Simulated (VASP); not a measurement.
# Ga10SiO18 (a cell with a defect) in VASP: further runs

Ga10SiO18 (a cell with a defect) is run at these levels: HSE06; tasks: single point.

Everything below comes from runs of VASP 6.6.1. Logs are shortened: lines on timing, memory, paths and dates and some standing lists are left out, and cuts for length are marked.

### 1 The cell of the first run

The cell holds a defect, 29 atoms: a = 9.250 Å, b = 5.877 Å, c = 6.416 Å, α = 103.29°, β = 103.90°, γ = 90.00°.

### 2 Single point, HSE06

Contents of POSCAR:

```
Ga10SiO18
1.0
    0.0000000000      9.2496621800      0.0000000000
   -1.3977182400      0.0000000000      5.7085775500
    6.2279771500     -1.5416103600      0.0067278600
Si Ga O
1 10 18
Direct
    0.3658338700      0.7196468600      0.7864051800
    0.2136746600      0.3242376700      0.2928866500
    0.3054251800      0.2226855800      0.8271476400
    0.0442168300      0.7861657200      0.1519083900
    0.5549734300      0.3191230600      0.3275229700
    0.6371632100      0.1754656900      0.8155953200
    0.3697228200      0.8079379700      0.2488715500
    0.7732724600      0.6720274200      0.6759957800
    0.8954593800      0.3228510200      0.3159900400
    0.9536338700      0.1934363500      0.7907521300
    0.7068408900      0.7939111300      0.1774586900
    0.2026540400      0.7582822600      0.0110718100
    0.1544649900      0.2438293300      0.9650094300
    0.2992683200      0.4544337200      0.6687951400
    0.0613937300      0.5479237700      0.3051544500
    0.0649060900      0.1022000900      0.3185048600
    0.2908451800      0.9129318300      0.6635360300
    0.4887515000      0.7558932300      0.0247509600
    0.4986086100      0.2563320800      0.9934305600
    0.6280238400      0.3988366100      0.6479786300
    0.3879231000      0.5354596600      0.3311196700
    0.3875316200      0.1220565000      0.3455681800
    0.5922196500      0.8593663600      0.6899982800
    0.8422144500      0.7408626400      0.0038552300
    0.8321016100      0.2517356500      0.9934888300
    0.9273631100      0.4228859100      0.6315238200
    0.7129402400      0.5604134300      0.3284040200
    0.7158370800      0.1059469700      0.2949419100
    0.9003341700      0.8982898000      0.6342106200
```

Contents of INCAR.step1:

```
SYSTEM = Ga10SiO18
PREC = Accurate
ENCUT = 520
EDIFF = 1E-5
ISMEAR = -1
SIGMA = 0.01
LREAL = .False.
LASPH = .True.
NELM = 120
ALGO = Normal
ISIF = 2
LWAVE = .True.
NBANDS = 141
GGA = PE
NELECT = 244.0
GGA_COMPAT = .False.
```

Contents of INCAR.step2:

```
SYSTEM = Ga10SiO18
PREC = Accurate
ENCUT = 520
EDIFF = 1E-6
ISMEAR = -1
SIGMA = 0.01
LREAL = .False.
LASPH = .True.
NELM = 120
ALGO = Normal
ISIF = 2
LWAVE = .False.
LCHARG = .True.
GGA = PE
LHFCALC = .True.
HFSCREEN = 0.2079
PRECFOCK = Fast
LELF = .True.
LVHAR = .True.
NBANDS = 141
ISTART = 1
NELECT = 244.0
GGA_COMPAT = .False.
```

Contents of KPOINTS:

```
Automatic mesh
0
Gamma
  1 1 1
  0.25 0.25 0.25
```

Potentials or basis: VASP PAW PBE potentials, release 64 (Si, Ga_d, O).

On the command line:

```bash
cat potpaw_PBE.64/Si/POTCAR potpaw_PBE.64/Ga_d/POTCAR potpaw_PBE.64/O/POTCAR > POTCAR
cp INCAR.step1 INCAR
mpirun -np 1 vasp_std > vasp.out
cp INCAR.step2 INCAR
mpirun -np 1 vasp_std > vasp.out
```

OUTCAR:

```text
SYSTEM = Ga10SiO18
   PREC = Accurate
   ENCUT = 520
   EDIFF = 1E-6
   ISMEAR = -1
   LREAL = .False.
   LASPH = .True.
   NELM = 120
   ISIF = 2
   GGA = PE
   LHFCALC = .True.
   HFSCREEN = 0.2079
   PRECFOCK = Fast
   ISTART = 1
   NELECT = 244.0

 ion  position               nearest neighbor table
   1  0.366  0.720  0.786-  17 1.59  14 1.62  18 1.64  12 2.30  23 2.51   7 2.88   3 2.97
   2  0.214  0.324  0.293-  15 1.93  16 1.96  21 1.97  13 1.98  22 2.01  14 2.29
   3  0.305  0.223  0.827-  13 1.81  19 1.83  17 1.87  14 1.87   1 2.97
   4  0.044  0.786  0.152-  24 1.87  15 1.87  12 1.89  16 1.90
   5  0.555  0.319  0.328-  20 1.95  28 1.96  22 1.98  21 2.00  19 2.03  27 2.03
   6  0.637  0.175  0.816-  23 1.85  20 1.87  25 1.88  19 1.90
   7  0.370  0.808  0.249-  21 1.79  22 1.80  12 1.86  18 1.98   1 2.88
   8  0.773  0.672  0.676-  29 1.88  24 1.99  23 2.01  20 2.04  26 2.06  27 2.11
   9  0.895  0.323  0.316-  26 1.92  25 1.95  16 2.03  15 2.05  28 2.05  27 2.20
  10  0.954  0.193  0.791-  29 1.79  26 1.85  25 1.89  13 1.91
  11  0.707  0.794  0.177-  28 1.81  27 1.85  24 1.85  18 2.01
  12  0.203  0.758  0.011-   7 1.86   4 1.89   1 2.30
  13  0.154  0.244  0.965-   3 1.81  10 1.91   2 1.98
  14  0.299  0.454  0.669-   1 1.62   3 1.87   2 2.29
  15  0.061  0.548  0.305-   4 1.87   2 1.93   9 2.05
  16  0.065  0.102  0.319-   4 1.90   2 1.96   9 2.03
  17  0.291  0.913  0.664-   1 1.59   3 1.87
  18  0.489  0.756  0.025-   1 1.64   7 1.98  11 2.01
  19  0.499  0.256  0.993-   3 1.83   6 1.90   5 2.03
  20  0.628  0.399  0.648-   6 1.87   5 1.95   8 2.04
  21  0.388  0.535  0.331-   7 1.79   2 1.97   5 2.00
  22  0.388  0.122  0.346-   7 1.80   5 1.98   2 2.01
  23  0.592  0.859  0.690-   6 1.85   8 2.01   1 2.51
  24  0.842  0.741  0.004-  11 1.85   4 1.87   8 1.99
  25  0.832  0.252  0.993-   6 1.88  10 1.89   9 1.95
  26  0.927  0.423  0.632-  10 1.85   9 1.92   8 2.06
  27  0.713  0.560  0.328-  11 1.85   5 2.03   8 2.11   9 2.20
  28  0.716  0.106  0.295-  11 1.81   5 1.96   9 2.05
  29  0.900  0.898  0.634-  10 1.79   8 1.88

  LATTYP: Found a triclinic cell.
 ALAT       =     5.8771994966
 B/A-ratio  =     1.6412011407
 C/A-ratio  =     2.7541529852
 COS(alpha) =     0.0064926560
 COS(beta)  =     0.5439765005
 COS(gamma) =     0.7621873503

  Lattice vectors:

 A1 = (   1.3977182400,   0.0000000000,  -5.7085775500)
 A2 = (   7.6256953900,  -1.5416103600,  -5.7018496900)
 A3 = (  -9.6605178200,  -6.1664414600, -11.4306108200)

Analysis of symmetry for initial positions (statically):
=====================================================================
[... 168 lines left out ...]
   EFERMI =   0.00;   METHOD = LEGACY
   ISMEAR =    -1;   SIGMA  =   0.01  broadening in eV -4-tet -1-fermi 0-gaus
   EFERMI_NEDOS =   21; number of points for ismear=-14 and -15
   IALGO  =     38    algorithm
   IMIX   =      1    mixing-type and parameters
     AMIX     =   0.40;   BMIX     =  1.00
     AMIX_MAG =   1.60;   BMIX_MAG =  1.00
  volume/ion in A,a.u.               =      11.34        76.54
  Fermi-wavevector in a.u.,A,eV,Ry     =   1.481948  2.800475 29.880695  2.196169
  Thomas-Fermi vector in A             =   2.595795
   LORBIT       =      0    0 simple, 1 ext, 2 COOP (PROOUT), +10 PAW based schemes
   GGA     = PE    functional components
   LHFCALC =     T    Hartree Fock is set to
   PRECFOCK=fast      Normal, Fast or Accurate (Low or Medium for compatibility)
   ENCUT4O =  -1.0   cutoff for four orbital integrals eV
   NKREDX  =     1    reduce k-point grid by
   NKREDY  =     1    reduce k-point grid by
   NKREDZ  =     1    reduce k-point grid by
   AEXX    =    0.2500 exact exchange contribution
   HFSCREEN=    0.2079 screening length (either q_TF or 0.3 A-1)
   HFSCREENC=   0.2079 screening length for correlation (either q_TF or 0.3 A-1)
   ENCUTFOCK=  -1.0 apply spherical cutoff to Coloumb kernel
   IVDW    =     0    specifies the selected vdW correction
   LEPSILON=     F    determine dielectric tensor
   LRPA    =     F    only Hartree local field effects (RPA)
 non-spin polarized calculation
  energy-cutoff  :      520.00
  volume of cell :      328.94
 maximum number of plane-waves:      8866
 NGX is ok and might be reduce to    70
  NGX = 40; NGY = 24; NGZ = 28

 number of electron     244.0000001 magnetization

 Free energy of the ion-electron system (eV)
  ---------------------------------------------------
  ext. energy  EPLUGINS =         0.00000000
  ---------------------------------------------------
  free energy    TOTEN  =      -211.20428760 eV

  energy without entropy =     -211.20428760  energy(sigma->0) =     -211.20428760

 E-fermi :   2.5972     XC(G=0):  -9.0644

 val. band max:        2.3031400580   @ k =   0.2500   0.2500   0.2500
 cond. band min:       7.5601904127   @ k =   0.2500   0.2500   0.2500
 fundamental gap:      5.2570503547
 Fermi energy:         2.5972078848

 k-point     1 :       0.2500    0.2500    0.2500
  band No.  band energies     occupation
      1     -19.4165      2.00000
      2     -18.6395      2.00000
      3     -18.2508      2.00000
      4     -17.9657      2.00000
      5     -17.8258      2.00000
      6     -17.5878      2.00000
[... 126 lines left out ...]
    133      11.1649      0.00000
    134      11.2879      0.00000
 [bands above 134 left out]

------------------------ aborting loop because EDIFF is reached ----------------------------------------

  FORCE on cell =-STRESS in cart. coord.  units (eV):
  Direction    XX          YY          ZZ          XY          YZ          ZX
  --------------------------------------------------------------------------------------
  -------------------------------------------------------------------------------------
  Total        8.1339233      1.6243408     10.2802488      1.9471998     -1.8762705     -0.0596260
  in kB       39.6182247      7.9117415     50.0724180      9.4843037     -9.1388254     -0.2904225
  external PRESSURE =      32.5341281 kB  Pullay stress =       0.0000000 kB

 VOLUME and BASIS-vectors are now :
 -----------------------------------------------------------------------------
  energy-cutoff  :      520.00
  volume of cell :      328.94
      direct lattice vectors                 reciprocal lattice vectors
     0.000000000  9.249662180  0.000000000     0.026753887  0.108112056  0.006550563
    -1.397718240  0.000000000  5.708577550    -0.000189185  0.000000000  0.175128666
     6.227977150 -1.541610360  0.006727860     0.160523321  0.000000000  0.039303377

 POSITION                                       TOTAL-FORCE (eV/Angst)
 -----------------------------------------------------------------------------------
      3.89185      2.17151      4.11345        -0.032408     -0.198957     -0.071396
      1.37090      1.52490      1.85291        -0.010439     -0.048380      0.048001
      4.84020      1.54994      1.27678        -0.009941     -0.006544     -0.016417
     -0.15276      0.17481      4.48891         0.081141     -0.077568     -0.022604
      1.59376      4.62840      1.82394         0.086268      0.028979      0.057562
      4.83426      4.63621      1.00715         0.013162      0.000314      0.050668
[... 21 lines left out ...]
      1.68881      6.16657      0.60679        -0.139121     -0.039260     -0.145508
      2.69429      7.35008      5.13222         0.286270     -0.255597      0.245479
 -----------------------------------------------------------------------------------
    total drift:                                0.001346      0.000948      0.002258

  FREE ENERGIE OF THE ION-ELECTRON SYSTEM (eV)
  ---------------------------------------------------
  free  energy   TOTEN  =      -211.2042876049 eV

  energy  without entropy=     -211.2042876049  energy(sigma->0) =     -211.20428760
```

OSZICAR.step1:

```text
N       E                     dE             d eps       ncg     rms          rms(c)
DAV:   1     0.477714760082E+04    0.47771E+04   -0.96479E+04   330   0.299E+03
DAV:   2     0.120777032360E+04   -0.35694E+04   -0.33166E+04   282   0.973E+02
DAV:   3    -0.307605481474E+02   -0.12385E+04   -0.11817E+04   354   0.347E+02
DAV:   4    -0.184318926966E+03   -0.15356E+03   -0.15105E+03   332   0.133E+02
DAV:   5    -0.195755783978E+03   -0.11437E+02   -0.11350E+02   436   0.379E+01    0.328E+01
DAV:   6    -0.164505635994E+03    0.31250E+02   -0.13272E+02   492   0.702E+01    0.105E+01
DAV:   7    -0.165303549231E+03   -0.79791E+00   -0.13929E+01   332   0.132E+01    0.659E+00
DAV:   8    -0.165164022305E+03    0.13953E+00   -0.20755E+00   468   0.134E+01    0.180E+00
DAV:   9    -0.165106461551E+03    0.57561E-01   -0.48560E-01   404   0.750E+00    0.527E-01
DAV:  10    -0.165121703948E+03   -0.15242E-01   -0.17622E-01   412   0.231E+00    0.425E-01
DAV:  11    -0.165122947216E+03   -0.12433E-02   -0.32160E-02   332   0.152E+00    0.221E-01
DAV:  12    -0.165123649237E+03   -0.70202E-03   -0.84033E-03   420   0.108E+00    0.722E-02
DAV:  13    -0.165124027553E+03   -0.37832E-03   -0.38527E-03   316   0.467E-01    0.412E-02
DAV:  14    -0.165124116612E+03   -0.89059E-04   -0.11670E-03   420   0.270E-01    0.188E-02
DAV:  15    -0.165124143152E+03   -0.26540E-04   -0.31623E-04   324   0.143E-01    0.141E-02
DAV:  16    -0.165124151225E+03   -0.80731E-05   -0.11188E-04   236   0.806E-02    0.753E-03
DAV:  17    -0.165124153789E+03   -0.25636E-05   -0.42864E-05   236   0.589E-02
   1 F= -.16512415E+03 E0= -.16512415E+03  d E =-.360944E-14
```

Wall time 20 min (1 thread of Intel Xeon Platinum 8488C (Sapphire Rapids), shared host); peak memory 0.58 GiB.

Results:

- Free energy: -211.2043 eV
- Largest force: 0.628 eV/Å

Forces on the atoms (eV/Å):
```
Si  -0.032 -0.199 -0.071
Ga  -0.010 -0.048  0.048
Ga  -0.010 -0.007 -0.016
Ga   0.081 -0.078 -0.023
Ga   0.086  0.029  0.058
Ga   0.013  0.000  0.051
Ga  -0.126 -0.053 -0.044
Ga  -0.057  0.077  0.016
Ga   0.070  0.023  0.031
Ga  -0.071 -0.025 -0.026
Ga   0.060  0.095  0.024
O    0.417  0.078  0.088
O   -0.077  0.132 -0.015
O    0.340  0.168  0.232
O   -0.265  0.096 -0.090
O   -0.287  0.059 -0.033
O    0.566  0.270 -0.026
O   -0.245 -0.219  0.012
O   -0.171 -0.099 -0.106
O   -0.005  0.123 -0.194
O   -0.261 -0.057  0.124
O   -0.214  0.029 -0.236
O    0.160  0.206  0.301
O    0.133 -0.037  0.073
O   -0.124 -0.023 -0.113
O   -0.018 -0.211 -0.298
O   -0.098 -0.036  0.132
O   -0.139 -0.039 -0.146
O    0.286 -0.256  0.245
```

Levels at points of the mesh, in eV from the Fermi level:
```csv
k point,band 118,band 119,band 120,band 121,band 122,band 123,band 124,band 125,band 126,band 127
"(0.25, 0.25, 0.25)",-1.05,-0.92,-0.83,-0.57,-0.29,4.96,5.77,6.25,6.44,6.86
```

Caveat: the k points lie up to 1.10 Å⁻¹ apart; the cell carries a net charge on a neutralising background, which shifts energy and pressure; the cell is charged against a uniform background, so pressure and absolute levels hang on convention; the PAW data sets were made with another functional, which shifts forces and pressure a little.

[end of part 1 of 2]
